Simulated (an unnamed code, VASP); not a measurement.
# Cross-check of SnO2 between VASP and the unnamed code, part 2 of 2

One calculation is typed for both programs; each brings its own data sets and cutoff. How far apart do they land? The cell is taken from a series of VASP runs on this material, whose earlier steps may have relaxed, scaled or displaced it; both programs get it as it stands.

VASP 6.6.1 and the unnamed code.

So far: The starting structure; VASP: relaxation of cell and atoms, PBEsol with D3(BJ).

### 3. The unnamed code: relaxation of cell and atoms, PBEsol with D3(BJ)

Level of this step: the unnamed code beside VASP: Kohn-Sham DFT, plane waves, PBEsol with D3(BJ) (unnamed code).

The unnamed code runs on its default PAW (the set named soft_2) files.

The same cell, functional, mesh and smearing now go to the unnamed code, which takes its cutoff from its data sets.

File input.yaml:

```yaml
crystal:
  lattice:
    - [4.7456, 0.0, 0.0]
    - [0.0, 4.7456, 0.0]
    - [0.0, 0.0, 3.193]
  atoms:
    - { symbol: Sn, position: [0.5, 0.5, 0.5] }
    - { symbol: Sn, position: [0.0, 0.0, 0.0] }
    - { symbol: O, position: [0.8057, 0.1943, 0.5] }
    - { symbol: O, position: [0.6943, 0.6943, 0.0] }
    - { symbol: O, position: [0.1943, 0.8057, 0.5] }
    - { symbol: O, position: [0.3057, 0.3057, 0.0] }
hamiltonian:
  xc: pbesol
  pseudopotentials: { kind: paw }
  dispersion: d3bj
kpoints:
  mp_grid: { grid: [6, 6, 6] }
scf:
  occupations: { method: gaussian, width: 0.03 }
relax:
  f_tol: 0.01
  max_steps: 60
  cell: { stress_tol: 0.05 }
output:
  forces: true
  stress: true
  write_density: true
  write_potential: true
  elf: true
  volumetric_format: npy
```

On the command line:

```console
dft run input.yaml --threads 4 --pin off --max-ram 9216MiB --backend cpu --events-out ev --progress --plain --runs-dir out
```

Numbers of over 12 decimals in the logs are rounded to 6 here.

Output:

```text
Engine: dft, x86_64-unknown-linux-gnu
Pseudopotentials: kind: paw
Pseudopotential: Sn, paw, valence charge 14, recommended cutoff 420 eV (normal), Sn.paw
Pseudopotential: O, paw, valence charge 6, recommended cutoff 420 eV (normal), O.paw
Functional definition: PBEsol
  exchange = pbesol_x
  correlation = pbesol_c
Crystal: 6 atoms, lattice volume = 71.909 Å³
Basis set: ecut = 420 eV, 1411 PW (Γ), exchange–correlation on 64×64×48 points (8 copies of the dense FFT grid, shifted against one another)
Bands: 32, of which v1, the nominal top of the filled ones, is band 26 counted from 1 (25 counted from 0)
Symmetry: 16 space group operations
Space group: P42/mnm (ITA 136), of the structure as read, at distance tolerance 4.2e-5 Å
k-points: 40 of 216
Non-local potential: Sn, projectors of the file, l = 0: 2, l = 1: 2, l = 2: 2, l = 3: 2
Non-local potential: O, projectors of the file, l = 0: 2, l = 1: 2, l = 2: 1
PAW form: soft (Blöchl's): semilocal exchange-correlation on the pseudo side does not see the compensation charge
PAW frozen core: Sn, regenerated for the run's functional, and the local potential with it (the file was generated under x = pbe(κ = 0.804, μ = 0.219515), c = pbe(β = 0.066725))
PAW frozen core: O, regenerated for the run's functional, and the local potential with it (the file was generated under x = pbe(κ = 0.804, μ = 0.219515), c = pbe(β = 0.066725))
PAW one-centre angular grid: Sn, 590 points (default); XC on 64 Gauss nodes
PAW one-centre angular grid: O, 110 points (default); XC on 64 Gauss nodes
Initial density: superposition of atomic densities (neutral atoms: chi_scale 0, normalization atom), corrected by the library's trained network
Initial wavefunctions: pseudopotential atomic-orbital guess
Functional: x = pbesol(κ = 0.804, μ = 0.123457), c = pbesol(β = 0.046)
SCF iter   1: F=—  HF=-14144.251533 eV  |F-HF|=—  |Δ(HF+E_count)|=         —  Δρ=1.61e-2  dr2=1.47e-1  ethr=1.77e-3  ⟨swp⟩=6.2  Hψ=5705  notcnv=0
preconditioner: auto → Resta (q_TF=auto, 2.585 Å⁻¹)  ε∞=3.6  [insulator: Δε(μ)=0.951 eV  Ē_g=19.521 eV  σ=0.030 eV  W_gap=1.00  n_scr=18 (ndim 8)  ℏωp=31.6 eV  f_vac=0.028  D(μ)=0.00/eV (n_scr^D=0)  ε∞_Penn≈3.6]
SCF iter   2: F=—  HF=-14144.209754 eV  |F-HF|=—  |Δ(HF+E_count)|=   4.18e-2  Δρ=2.54e-3  dr2=2.18e-3  ethr=2.83e-4  ⟨swp⟩=2.1  Hψ=2163  notcnv=0  defer=72
SCF iter   3: F=—  HF=-14144.209579 eV  |F-HF|=—  |Δ(HF+E_count)|=   1.74e-4  Δρ=1.22e-3  dr2=6.15e-4  ethr=4.19e-6  ⟨swp⟩=2.2  Hψ=1940  notcnv=0  defer=72
SCF iter   4: F=—  HF=-14144.209653 eV  |F-HF|=—  |Δ(HF+E_count)|=   7.31e-5  Δρ=5.68e-4  dr2=1.69e-4  ethr=1.18e-6  ⟨swp⟩=1.0  Hψ=1208  notcnv=0  defer=72
SCF iter   5: F=—  HF=-14144.209643 eV  |F-HF|=—  |Δ(HF+E_count)|=   9.65e-6  Δρ=1.27e-4  dr2=1.17e-5  ethr=3.25e-7  ⟨swp⟩=2.4  Hψ=1949  notcnv=0  defer=72
SCF iter   6: F=—  HF=-14144.209620 eV  |F-HF|=—  |Δ(HF+E_count)|=   2.27e-5  Δρ=1.83e-5  dr2=1.93e-7  ethr=2.26e-8  ⟨swp⟩=3.0  Hψ=2256  notcnv=0  defer=72
SCF iter   7: F=-14144.209620 eV  HF=-14144.209620 eV  |F-HF|=4.13e-9  |Δ(HF+E_count)|=   5.34e-8  Δρ=3.73e-6  dr2=9.68e-9  ethr=1.92e-10  ⟨swp⟩=8.6  Hψ=8225  notcnv=0
SCF 1 converged in 7 iterations: F = -14144.209620 eV  dr2 = 9.68e-9
  greatest PAW one-centre occupation: 0.997 electrons in one spin orbital (limit 2), on the Sn atom at site 1 (counted from 0), in its partial waves of l = 2
relax step   1: F+E_penalty+E_count = -14144.20962024 eV  Δ(F+E_penalty+E_count) = +0.000e0 eV  max|allowed force component| = 2.194e-2 eV/Å  Δτ_max = 0.0000 Å  P = +0.610 GPa  Ω = 71.909 Å³  (7 SCF iters, dr2 threshold 1.00e-7 eV, accepted)
[...]
relax step   2: F+E_penalty+E_count = -14144.20939093 eV  Δ(F+E_penalty+E_count) = +2.293e-4 eV  max|allowed force component| = 2.978e-2 eV/Å  Δτ_max = 0.0045 Å  P = +0.017 GPa  Ω = 72.074 Å³  energy of the carried Pulay correction = -9.097e-4 eV  (4 SCF iters, dr2 threshold 6.00e-7 eV, accepted)
[...]
relax step   3: F+E_penalty+E_count = -14144.20963841 eV  Δ(F+E_penalty+E_count) = -2.475e-4 eV  max|allowed force component| = 3.172e-3 eV/Å  Δτ_max = 0.0020 Å  P = +0.018 GPa  Ω = 72.083 Å³  energy of the carried Pulay correction = -9.601e-4 eV  (4 SCF iters, dr2 threshold 1.32e-7 eV, accepted)
[...]
relax step   4: F+E_penalty+E_count = -14144.21054140 eV  Δ(F+E_penalty+E_count) = -9.030e-4 eV  max|allowed force component| = 3.317e-3 eV/Å  Δτ_max = 0.0000 Å  P = +0.035 GPa  Ω = 72.083 Å³  stress off target by 6.15e-2 GPa  SCF on the basis re-selected at this cell (its energy is not comparable with the rows above)  (6 SCF iters)
[...]
relax step   5: F+E_penalty+E_count = -14144.21048965 eV  Δ(F+E_penalty+E_count) = +5.175e-5 eV  max|allowed force component| = 4.518e-4 eV/Å  Δτ_max = 0.0001 Å  P = -0.002 GPa  Ω = 72.093 Å³  energy of the carried Pulay correction = -5.484e-5 eV  (4 SCF iters, dr2 threshold 9.47e-9 eV, accepted)
[...]
relax step   6: F+E_penalty+E_count = -14144.21053691 eV  Δ(F+E_penalty+E_count) = -4.727e-5 eV  max|allowed force component| = 4.492e-4 eV/Å  Δτ_max = 0.0000 Å  P = -0.001 GPa  Ω = 72.093 Å³  stress off target by 5.00e-3 GPa  SCF on the basis re-selected at this cell (its energy is not comparable with the rows above)  (4 SCF iters)
basis re-selected at this cell: Δ(F+E_penalty+E_count) = -4.727e-5 eV, ΔP = +0.001 GPa vs the last step (what re-selecting the basis moved, of the pressure what is left beyond the Pulay correction that the steps carried, after the strain that the cell walked since its last selection, with what the two solves' SCF thresholds leave and, on support functions, any second-order correction that the steps lacked; it is no m [...]
SCF converged after 4 iterations
Free energy (F): -14144.210537 eV
Harris-Foulkes:  -14144.210537 eV  (|F-HF|=2.55e-11)
Internal energy: -14144.210537 eV  (E = F + TS)
E sigma→0 (E₀):  -14144.210537 eV
Fermi energy:    9.813833 eV
--- Per-component energies (eV) ---
  E_band       = -126.291058
  E_kinetic    = 1081.105448
  E_local      = -2866.685839  (includes V_loc(G=0)·N_el)
  E_nonlocal   = 139.274403
  E_hartree    = 1485.549544
  E_xc         = -1044.003168
  E_vxc        = -562.148706  (∫ρ·V_xc dr)
  E_paw        = -8763.687769  (= ΣΔE_a)
  E_vpaw       = -888.945421  (= ΣTr[D̂ρ^β])
  E_aug_tail   = 0.009965  (compensation charges beyond the density's cutoff)
  E_ewald      = -4175.333256
  E_disp       = -1.150697  (pairwise vdW)
  E_core_change = 0.710831  (= ΣΔE_core)
  E_smearing   = -0.000000  (= −TS)
  E_closure    = 0.000000  (closes the sum)
  Σ components = -14144.210537   (vs F -14144.210537, Δ=0.00e0)
--- Forces (eV/Å), atoms counted from 1 ---
  atom   1  Sn    -0.00000000    -0.00000000     0.00000000
  atom   2  Sn    -0.00000000    -0.00000000     0.00000000
  atom   3  O     -0.00044923     0.00044923     0.00000000
  atom   4  O      0.00044923     0.00044923    -0.00000000
  atom   5  O      0.00044923    -0.00044923     0.00000000
  atom   6  O     -0.00044923    -0.00044923     0.00000000
  max |Σ_I F_I| component: 1.73e-18 eV/Å
--- Stress (GPa, compression-positive) ---
       -0.004158       0.000000       0.000000
        0.000000      -0.004158       0.000000
        0.000000       0.000000       0.004997
  P = ⅓ Tr σ = -0.0011 GPa (-0.011 kbar)
--- Band table (eV; the first three rows and the last of 40) ---
  k-point 0: bands = [... 22 lower, 8.0221, 8.5047, 8.5047, 9.2861, 10.3416, 15.2499, 15.3893, 15.3893, ... 2 higher]
  k-point 1: bands = [... 22 lower, 7.1091, 8.5195, 8.5195, 9.0526, 11.8572, 15.7524, 16.4769, 16.4769, ... 2 higher]
  k-point 2: bands = [... 22 lower, 6.8480, 8.2843, 8.2843, 8.4261, 13.9052, 16.0515, 17.9102, 18.4674, ... 2 higher]
  k-point 39: bands = [... 22 lower, 8.3229, 8.3229, 8.4556, 8.4556, 13.9669, 13.9669, 17.9862, 17.9862, ... 2 higher]
--- Relaxed structure (4 steps of the walk, 4 accepted, 2 SCFs on fresh bases) ---
  F+E_penalty+E_count = -14144.21053691 eV   max|allowed force component| = 4.492e-4 eV/Å   (the final SCF, on the basis selected at the relaxed cell)
  cell:  # Å, volume = 72.0928 Å³
    - [4.743814, 0, 0]
    - [0, 4.743814, 0]
    - [0, 0, 3.203585]
  atoms:
    - { symbol: Sn, position: [0.5, 0.5, 0.500000] }
    - { symbol: Sn, position: [0, 0, 0] }
    - { symbol: O, position: [0.806055, 0.193945, 0.500000] }
    - { symbol: O, position: [0.693945, 0.693945, 0] }
    - { symbol: O, position: [0.193945, 0.806055, 0.500000] }
    - { symbol: O, position: [0.306055, 0.306055, 0] }
```

Elapsed: 5.4 s, on 4 threads of AMD EPYC 9R14 (Zen 4), shared host; peak memory 0.5 GiB.

### 4. Side by side

Known differences besides the potentials themselves: both relaxations stop at a tolerance, which leaves soft axes loose, and VASP keeps its plane-wave basis; the cutoff is 420 eV in the unnamed code and 520 eV in VASP; the unnamed code makes its cores anew for this functional, VASP keeps those of its PBE data sets; VASP leaves aspherical gradient terms in its spheres out (LASPH is not set), the unnamed code keeps them; the unnamed code adds a Pulay correction to the stress that steers its cell, VASP none. Total energies have different zeros and are not compared.

Compared:

| quantity | unnamed code | VASP | difference |
| --- | --- | --- | --- |
| volume (Å³) | 72.09 | 72.30 | -0.29 % |
| edge a after relaxation, in the typed setting (Å) | 4.744 | 4.747 | -0.08 % |
| edge c after relaxation, in the typed setting (Å) | 3.204 | 3.208 | -0.14 % |

The walks stopped with 0.00 GPa left in the unnamed code and 0.00 GPa in VASP; each walk ends within a tolerance, so the volume difference is uncertain by about these residues over the bulk modulus, most in soft cells.

### 5. Outcome

```yaml
difference_in_volume_relaxation_of_cell_and_atoms_pbesol_with_d3_bj: -0.29 %
```

What this shows: The difference in volume is -0.29 % (relaxation of cell and atoms, PBEsol with D3(BJ)), within the 1.2 % picked in this series as the mark of a large difference, as far as the stopping tolerances let one tell. Such differences can come from data sets, numerical settings and the points named under the comparisons, not from the functional's error against experiment.

[Lines on the potential files, build, host, timing and source positions are cut from VASP's logs without a mark.]

[Logs are printed without paths, hosts, clocks, repeated set-up lines and the standing remarks that a program may print on its own settings, such as how far it seeks lower states.]

[Hosts, paths, dates, database ids (printed as entryN), source tags and the programs' standing remarks are cut or masked in the printed files.]
